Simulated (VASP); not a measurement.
# Lattice of TiB across functionals and dispersion corrections, part 3 of 3

Which functional gives the lattice of TiB as experiment finds it, and is a dearer one worth its cost? The start is a cell from a database of measured crystal structures.

VASP 6.6.1, plane waves and PAW; the level of theory is named at each step.

Still holding for the runs below: The k-mesh is coarse for a metal.

So far. Step 3 (Relaxation with PBEsol): It ends at 10.41 Å³/atom, -2.5 % from the start, with -0.05 GPa left. The conventional cell has a = 6.064, b = 3.033 and c = 4.526 Å. Step 4 (Relaxation with r2SCAN): It ends at 10.63 Å³/atom, -0.5 % from the start, with 0.00 GPa left. The conventional cell has a = 6.112, b = 3.049 and c = 4.562 Å.

### Step 5. Relaxation with r2SCAN + rVV10

This step: r2SCAN with rVV10; plane waves and PAW (Ti_sv, B) (VASP 6.6.1).

LUSE_VDW switches on a nonlocal correlation term for dispersion.

INCAR reads:

```
SYSTEM = TiB
PREC = Accurate
ENCUT = 520
EDIFF = 1E-06
NELM = 100
ISMEAR = -1
SIGMA = 0.05
LREAL = .FALSE.
ALGO = Normal
METAGGA = R2SCAN
LUSE_VDW = .TRUE.
IVDW_NL = 2
BPARAM = 11.95
CPARAM = 0.0093
LASPH = .TRUE.
NBANDS = 38
LORBIT = 11
LWAVE = .FALSE.
LCHARG = .FALSE.
KPAR = 8
IBRION = 2
NSW = 60
ISIF = 3
EDIFFG = -0.01
```

POSCAR reads:

```
TiB
1.0
    6.1200000000      0.0000000000      0.0000000000
    0.0000000000      3.0600000000      0.0000000000
    0.0000000000      0.0000000000      4.5600000000
Ti B
4 4
Direct
    0.1770000000      0.2500000000      0.1230000000
    0.8230000000      0.7500000000      0.8770000000
    0.3230000000      0.7500000000      0.6230000000
    0.6770000000      0.2500000000      0.3770000000
    0.0290000000      0.2500000000      0.6030000000
    0.9710000000      0.7500000000      0.3970000000
    0.4710000000      0.7500000000      0.1030000000
    0.5290000000      0.2500000000      0.8970000000
```

KPOINTS reads:

```
Automatic mesh
0
Gamma
4 7 5
0 0 0
```

Potentials, in the order of the species: Ti_sv and B (PBE family, release 64).

Command:

```bash
$ mpirun -np 8 vasp_std
```

The program printed:

```text
[banner, memory and clock lines left out]
running    8 mpi-ranks, on    1 nodes
[...]
[... a notice as in an earlier step ...]

|                                                                             |
|               ----> ADVICE to this user running VASP <----                  |
|                                                                             |
|     You have switched on vdW-DFT.                                           |
|     This routine was written and supplied by Jiri Klimes. We recommend      |
|     that you carefully read and cite the following publications:            |
|       J. Klimes, D.R. Bowler, A. Michelides                                 |
|          J. Phys.: Cond Matt. 22 022201 (2010)                              |
|       J. Klimes, D.R. Bowler, A. Michelides                                 |
|          Phys. Rev. B. 83, 195131 (2011)                                    |
|     and references therein.                                                 |
[...]
Total rVV10 correction in eV:      1.0685084    60.5965538
Total rVV10 correction in eV:      1.0685084    60.5965538
Total rVV10 correction in eV:      1.0685084    60.5965538
Total rVV10 correction in eV:      1.0685084    60.5965538
Total rVV10 correction in eV:      1.0685087    60.5965538
Total rVV10 correction in eV:      1.0685087    60.5965538
Total rVV10 correction in eV:      1.0685087    60.5965538
Total rVV10 correction in eV:      1.0685087    60.5965538
Total rVV10 correction in eV:      1.0685087    60.5965538
Total rVV10 correction in eV:      1.0685087    60.5965538
Total rVV10 correction in eV:      1.0685087    60.5965538
Total rVV10 correction in eV:      1.0685087    60.5965538
   1 F= -.87261685E+02 E0= -.87247766E+02  d E =-.872617E+02
[... from here on, the cycles between the ionic steps are left out ...]
   2 F= -.87266639E+02 E0= -.87252820E+02  d E =-.495371E-02
   3 F= -.87272690E+02 E0= -.87258836E+02  d E =-.110044E-01
   4 F= -.87275515E+02 E0= -.87261595E+02  d E =-.282530E-02
   5 F= -.87275643E+02 E0= -.87261704E+02  d E =-.295311E-02
   6 F= -.87275642E+02 E0= -.87261701E+02  d E =-.295214E-02
   7 F= -.87275876E+02 E0= -.87261983E+02  d E =-.233950E-03
   8 F= -.87275898E+02 E0= -.87262025E+02  d E =-.255616E-03
[...]
reached required accuracy - stopping structural energy minimisation
```

Elapsed: 5.7 min, on 8 MPI ranks of Intel Xeon 6975P-C (Granite Rapids), shared host; peak memory 3.6 GiB; 41 min of CPU time.

Parts of OUTCAR (step 5):

```text
  Total       -0.0176087      0.0179328     -0.0487662      0.0000000      0.0000000      0.0000000
  in kB       -0.3332794      0.3394124     -0.9229956      0.0000000      0.0000000      0.0000000
  external PRESSURE =      -0.3056209 kB  Pullay stress =       0.0000000 kB

 POSITION                                       TOTAL-FORCE (eV/Angst)
 -----------------------------------------------------------------------------------
      1.08269      0.76145      0.55545        -0.001746     -0.000000      0.000700
      5.02100      2.28435      3.99796         0.001746      0.000000     -0.000700
      1.96915      2.28435      2.83216         0.001746     -0.000000      0.000700
      4.13453      0.76145      1.72126        -0.001746      0.000000     -0.000700
      0.18460      0.76145      2.73110         0.000478      0.000000     -0.000865
      5.91908      2.28435      1.82231        -0.000478     -0.000000      0.000865
      2.86724      2.28435      0.45440        -0.000478      0.000000     -0.000865
      3.23644      0.76145      4.09901         0.000478     -0.000000      0.000865
 -----------------------------------------------------------------------------------
    total drift:                               -0.000000     -0.000000     -0.000000

  FREE ENERGIE OF THE ION-ELECTRON SYSTEM (eV)
  ---------------------------------------------------
  free  energy   TOTEN  =       -87.2758975456 eV

  energy  without entropy=      -87.2481520169  energy(sigma->0) =      -87.26202478

[... 2 parts as in an earlier step ...]

[... 2 further parts left out ...]
[key lines of the parts left out:]
E-fermi :   8.8605
```

Relaxation path:

| step | energy less that of the first step (eV) | largest force (eV/Å) | pressure (GPa) | volume (Å³) |
| --- | --- | --- | --- | --- |
| 1 | 0.0000 | 0.2460 | -2.13 | 85.40 |
| 2 | -0.0050 | 0.0699 | 2.69 | 83.65 |
| 3 | -0.0110 | 0.1216 | 0.57 | 84.39 |
| 4 | -0.0138 | 0.0315 | 0.08 | 84.61 |
| 5 | -0.0140 | 0.0387 | -0.01 | 84.66 |
| 6 | -0.0140 | 0.0400 | -0.04 | 84.67 |
| 7 | -0.0142 | 0.0130 | -0.04 | 84.66 |
| 8 | -0.0142 | 0.0019 | -0.03 | 84.65 |

| conventional cell, symmetrised | before | after | change |
| --- | --- | --- | --- |
| a (Å) | 6.120 | 6.104 | -0.3 % |
| b (Å) | 3.060 | 3.046 | -0.5 % |
| c (Å) | 4.560 | 4.553 | -0.1 % |
| volume (Å³/atom) | 10.67 | 10.58 | -0.9 % |

The atoms that moved most (Å, as changes of fractional coordinates times the final cell):

```
atom      dx     dy      dz  length
  B8   0.008  0.000   0.015   0.016
  B5   0.008  0.000  -0.015   0.016
  B6  -0.008  0.000   0.015   0.016
  B7  -0.008  0.000  -0.015   0.016
 Ti3  -0.002  0.000  -0.005   0.005
 Ti1   0.002  0.000  -0.005   0.005
 Ti2  -0.002  0.000   0.005   0.005
 Ti4   0.002  0.000   0.005   0.005
```

The relaxed structure:

```xyz
8
Lattice="6.1037 0.0000 0.0000 0.0000 3.0458 0.0000 0.0000 0.0000 4.5534" Properties=species:S:1:pos:R:3 pbc="T T T"
Ti    1.0827    0.7614    0.5554
Ti    5.0210    2.2843    3.9980
Ti    1.9692    2.2843    2.8322
Ti    4.1345    0.7614    1.7213
B     0.1846    0.7614    2.7311
B     5.9191    2.2843    1.8223
B     2.8672    2.2843    0.4544
B     3.2364    0.7614    4.0990
```

It ends at 10.58 Å³/atom, -0.9 % from the start, with -0.03 GPa left. The conventional cell has a = 6.104, b = 3.046 and c = 4.553 Å. Against plain r2SCAN, the dispersion term moves a by -0.1 %, b by -0.1 % and c by -0.2 %.

### Step 6. Relaxation with optB86b-vdW

This step: optB86b-vdW; plane waves and PAW (Ti_sv, B) (VASP 6.6.1).

optB86b-vdW pairs nonlocal correlation with a less repulsive exchange of B86b form.

Edit INCAR of step 5 so:

```diff
@@ -9,7 +9,7 @@
 ALGO = Normal
-METAGGA = R2SCAN
+GGA = MK
+AGGAC = 0
 LUSE_VDW = .TRUE.
-IVDW_NL = 2
-BPARAM = 11.95
-CPARAM = 0.0093
+PARAM1 = 0.1234
+PARAM2 = 1
 LASPH = .TRUE.
```

POSCAR is that of step 5.

KPOINTS is that of step 5.

Command:

```bash
$ mpirun -np 8 vasp_std
```

The program printed:

```text
[banner, memory and clock lines left out]
running    8 mpi-ranks, on    1 nodes
[...]
[... a notice as in an earlier step ...]

 [... a notice as in an earlier step ...]

 [... a notice as in an earlier step ...]

 LDA part: xc-table for (Slater+PW92), standard interpolation
 POSCAR, INCAR and KPOINTS ok, starting setup
[...]
entering main loop
       N       E                     dE             d eps       ncg     rms          rms(c)
DAV:   1     0.778552068423E+03    0.77855E+03   -0.29742E+04  2736   0.191E+03
DAV:   2     0.446995030676E+02   -0.73385E+03   -0.71610E+03  2736   0.578E+02
DAV:   3    -0.562202318439E+02   -0.10092E+03   -0.98555E+02  4130   0.183E+02
DAV:   4    -0.660379537852E+02   -0.98177E+01   -0.97756E+01  4130   0.536E+01
[...]
DAV:  13    -0.514565444912E+02    0.15026E-04   -0.49685E-05  3628   0.400E-02    0.444E-03
DAV:  14    -0.514565455969E+02   -0.11057E-05   -0.38448E-06  2640   0.113E-02    0.120E-03
DAV:  15    -0.514565457988E+02   -0.20187E-06   -0.68430E-07  1944   0.584E-03
   1 F= -.51456546E+02 E0= -.51440947E+02  d E =-.514565E+02
[... from here on, the cycles between the ionic steps are left out ...]
   2 F= -.51461329E+02 E0= -.51445994E+02  d E =-.478279E-02
   3 F= -.51469856E+02 E0= -.51454410E+02  d E =-.133098E-01
   4 F= -.51469831E+02 E0= -.51454392E+02  d E =-.132854E-01
   5 F= -.51472728E+02 E0= -.51457295E+02  d E =-.289709E-02
   6 F= -.51473063E+02 E0= -.51457632E+02  d E =-.323137E-02
   7 F= -.51473283E+02 E0= -.51457882E+02  d E =-.220703E-03
   8 F= -.51473292E+02 E0= -.51457885E+02  d E =-.228992E-03
   9 F= -.51473337E+02 E0= -.51457974E+02  d E =-.452170E-04
 trial-energy change:   -0.000045  1 .order   -0.000050   -0.000161    0.000061
 step:   0.6768(harm=  0.7052)  dis= 0.00086  next Energy=   -51.473346 (dE=-0.546E-04)
 reached required accuracy - stopping structural energy minimisation
```

Run time: 4.9 min. Hardware: 8 MPI ranks; peak memory 4.2 GiB; 39 min of CPU time.

From OUTCAR (step 6):

```text
  Total        0.0246624      0.0424668      0.0176760      0.0000000      0.0000000      0.0000000
  in kB        0.4684747      0.8066790      0.3357648      0.0000000      0.0000000      0.0000000
  external PRESSURE =       0.5369728 kB  Pullay stress =       0.0000000 kB

 POSITION                                       TOTAL-FORCE (eV/Angst)
 -----------------------------------------------------------------------------------
      1.07898      0.76105      0.55142         0.007242      0.000000     -0.000713
      5.01670      2.28315      3.99389        -0.007242     -0.000000      0.000713
      1.96886      2.28315      2.82408        -0.007242      0.000000     -0.000713
      4.12682      0.76105      1.72124         0.007242     -0.000000      0.000713
      0.18553      0.76105      2.72780         0.002401      0.000000     -0.005076
      5.91014      2.28315      1.81752        -0.002401     -0.000000      0.005076
      2.86230      2.28315      0.45514        -0.002401      0.000000     -0.005076
      3.23337      0.76105      4.09017         0.002401     -0.000000      0.005076
 -----------------------------------------------------------------------------------
    total drift:                               -0.000000      0.000000      0.000000

  FREE ENERGIE OF THE ION-ELECTRON SYSTEM (eV)
  ---------------------------------------------------
  free  energy   TOTEN  =       -51.4733368140 eV

  energy  without entropy=      -51.4426107183  energy(sigma->0) =      -51.45797377

[... 2 parts as in an earlier step ...]

[... 2 further parts left out ...]
[key lines of the parts left out:]
E-fermi :   8.7439
```

It ends at 10.54 Å³/atom, -1.2 % from the start, with 0.05 GPa left. The conventional cell has a = 6.096, b = 3.044 and c = 4.545 Å.

### Step 7. Relaxation with r2SCAN + D4

This step: r2SCAN with D4; plane waves and PAW (Ti_sv, B) (VASP 6.6.1).

A dispersion term adds the long-range attraction that semilocal functionals lack. D4 lets the coefficients depend on atomic charges too.

Edit INCAR of step 6 so:

```diff
@@ -9,7 +9,8 @@
 ALGO = Normal
-GGA = MK
-AGGAC = 0
-LUSE_VDW = .TRUE.
-PARAM1 = 0.1234
-PARAM2 = 1
+METAGGA = R2SCAN
+IVDW = 13
+VDW_S6 = 1
+VDW_S8 = 0.6018749
+VDW_A1 = 0.51559235
+VDW_A2 = 5.77342911
 LASPH = .TRUE.
```

POSCAR is that of step 6.

KPOINTS is that of step 6.

Command:

```bash
$ mpirun -np 8 vasp_std
```

The program printed:

```text
[... set-up lines as in an earlier step ...]
 entering main loop
       N       E                     dE             d eps       ncg     rms          rms(c)
[... 15 cycles as in an earlier step ...]
   1 F= -.89248739E+02 E0= -.89234765E+02  d E =-.892487E+02
[... from here on, the cycles between the ionic steps are left out ...]
   2 F= -.89251030E+02 E0= -.89237272E+02  d E =-.229109E-02
   3 F= -.89266330E+02 E0= -.89252480E+02  d E =-.175910E-01
   4 F= -.89268987E+02 E0= -.89255083E+02  d E =-.265755E-02
   5 F= -.89269203E+02 E0= -.89255276E+02  d E =-.287321E-02
   6 F= -.89269414E+02 E0= -.89255523E+02  d E =-.211355E-03
   7 F= -.89269423E+02 E0= -.89255542E+02  d E =-.220351E-03
   8 F= -.89269436E+02 E0= -.89255601E+02  d E =-.128396E-04
 trial-energy change:   -0.000013  1 .order   -0.000013   -0.000084    0.000059
 step:   0.6073(harm=  0.6073)  dis= 0.00033  next Energy=   -89.269448 (dE=-0.246E-04)
 reached required accuracy - stopping structural energy minimisation
```

It took 2.8 min on 8 MPI ranks; peak memory 2.4 GiB.

OUTCAR, selected parts (step 7):

```text
  Edisp (eV):   -0.93171

  Total       0.04487     0.02553     0.05636     0.00000     0.00000     0.00000
  in kB       0.85376     0.48575     1.07227     0.00000     0.00000     0.00000
  external pressure =        0.80 kB  Pullay stress =        0.00 kB

 POSITION                                       TOTAL-FORCE (eV/Angst)
 -----------------------------------------------------------------------------------
      1.08069      0.76061      0.55529         0.005877     -0.000000     -0.000782
      5.01049      2.28184      3.98878        -0.005877      0.000000      0.000782
      1.96490      2.28184      2.82732        -0.005877     -0.000000     -0.000782
      4.12628      0.76061      1.71675         0.005877      0.000000      0.000782
      0.18410      0.76061      2.72557         0.000595      0.000000      0.003022
      5.90708      2.28184      1.81849        -0.000595     -0.000000     -0.003022
      2.86149      2.28184      0.45354        -0.000595      0.000000      0.003022
      3.22969      0.76061      4.09053         0.000595     -0.000000     -0.003022
 -----------------------------------------------------------------------------------
    total drift:                               -0.000000     -0.000000     -0.000000

  FREE ENERGIE OF THE ION-ELECTRON SYSTEM (eV)
  ---------------------------------------------------
  free  energy   TOTEN  =       -89.2694362359 eV

  energy  without entropy=      -89.2417650400  energy(sigma->0) =      -89.25560064

[... 2 parts as in an earlier step ...]

[... 2 further parts left out ...]
[key lines of the parts left out:]
E-fermi :   8.9226
```

Dispersion corrections of this kind ignore metallic screening and tend to overbind metals.

It ends at 10.53 Å³/atom, -1.4 % from the start, with 0.08 GPa left. The conventional cell has a = 6.091, b = 3.042 and c = 4.544 Å. Against plain r2SCAN, the dispersion term moves a by -0.3 %, b by -0.2 % and c by -0.4 %.

### Step 8. The cells as a table

This step: relaxed cells at several levels; plane waves and PAW (VASP 6.6.1).

This step runs nothing: it gathers the runs above.

Lengths are those of the conventional cell; cost is the wall time of each run, as given at its step, times its ranks, without the set-up around it. Results by level, by row:

| level | volume (Å³/atom) | change from the start (%) | a (Å) | b (Å) | c (Å) | cost (core minutes) |
| --- | --- | --- | --- | --- | --- | --- |
| LDA | 10.18 | -4.7 | 6.018 | 3.011 | 4.493 | 10.8 |
| PBEsol | 10.41 | -2.5 | 6.064 | 3.033 | 4.526 | 15.1 |
| r2SCAN | 10.63 | -0.5 | 6.112 | 3.049 | 4.562 | 33.5 |
| r2SCAN + rVV10 | 10.58 | -0.9 | 6.104 | 3.046 | 4.553 | 45.7 |
| optB86b-vdW | 10.54 | -1.2 | 6.096 | 3.044 | 4.545 | 38.9 |
| r2SCAN + D4 | 10.53 | -1.4 | 6.091 | 3.042 | 4.544 | 22.3 |

### Step 9. Summary of results

| Item | Value |
| --- | --- |
| volume, LDA | 10.18 Å³/atom |
| volume, PBEsol | 10.41 Å³/atom |
| volume, r2SCAN | 10.63 Å³/atom |
| volume, r2SCAN + rVV10 | 10.58 Å³/atom |
| volume, optB86b-vdW | 10.54 Å³/atom |
| volume, r2SCAN + D4 | 10.53 Å³/atom |

For TiB the levels give volumes between 10.18 Å³/atom (LDA) and 10.63 Å³/atom (r2SCAN), a spread of 4.4 %, while the cost of the finished runs spans a factor of 4.2. Against the volume of the start, a cell from experiment, r2SCAN comes nearest (-0.5 %) and LDA lies farthest (-4.7 %); thermal expansion is in that cell alone. Within 2 % of it: r2SCAN, r2SCAN + rVV10, optB86b-vdW and r2SCAN + D4. The costs hold the number of ionic steps as well as the price of the functional. Against the listed lengths the levels give a from -1.7 % to -0.1 %, b from -1.6 % to -0.4 % and c from -1.5 % to under 0.05 %. Adding rVV10 to r2SCAN changes the volume by -0.4 % (a by -0.1 %, b by -0.1 % and c by -0.2 %). Adding D4 to r2SCAN changes the volume by -0.9 % (a by -0.3 %, b by -0.2 % and c by -0.4 %). Pairwise corrections of the D and TS kind ignore the screening in a metal, so they may overbind here. Within 0.02 Å all end in space group Pnma; the runs can't lower the symmetry of the start. The k-sampling is coarse for a metal, so the Fermi level, pressures and the shape of the cell carry errors. Each is a single relaxation on the plane waves of the start cell, so larger changes of volume carry a basis-set error that was not tested here. Zero-point and thermal expansion are not included.

[Lines on the potential files, build, host, timing and source positions are cut from VASP's logs without a mark.]

[Logs are printed without paths, hosts, clocks, repeated set-up lines and the standing remarks that a program may print on its own settings, such as how far it seeks lower states.]

[Hosts, paths, dates, database ids (printed as entryN), source tags and the programs' standing remarks are cut or masked in the printed files.]

[A measured line is paired with the nearest computed mode of its activity, which favours agreement.]

[In band tables of VASP the shares of atoms and orbitals are scaled to a sum of 1 inside the atoms' spheres.]
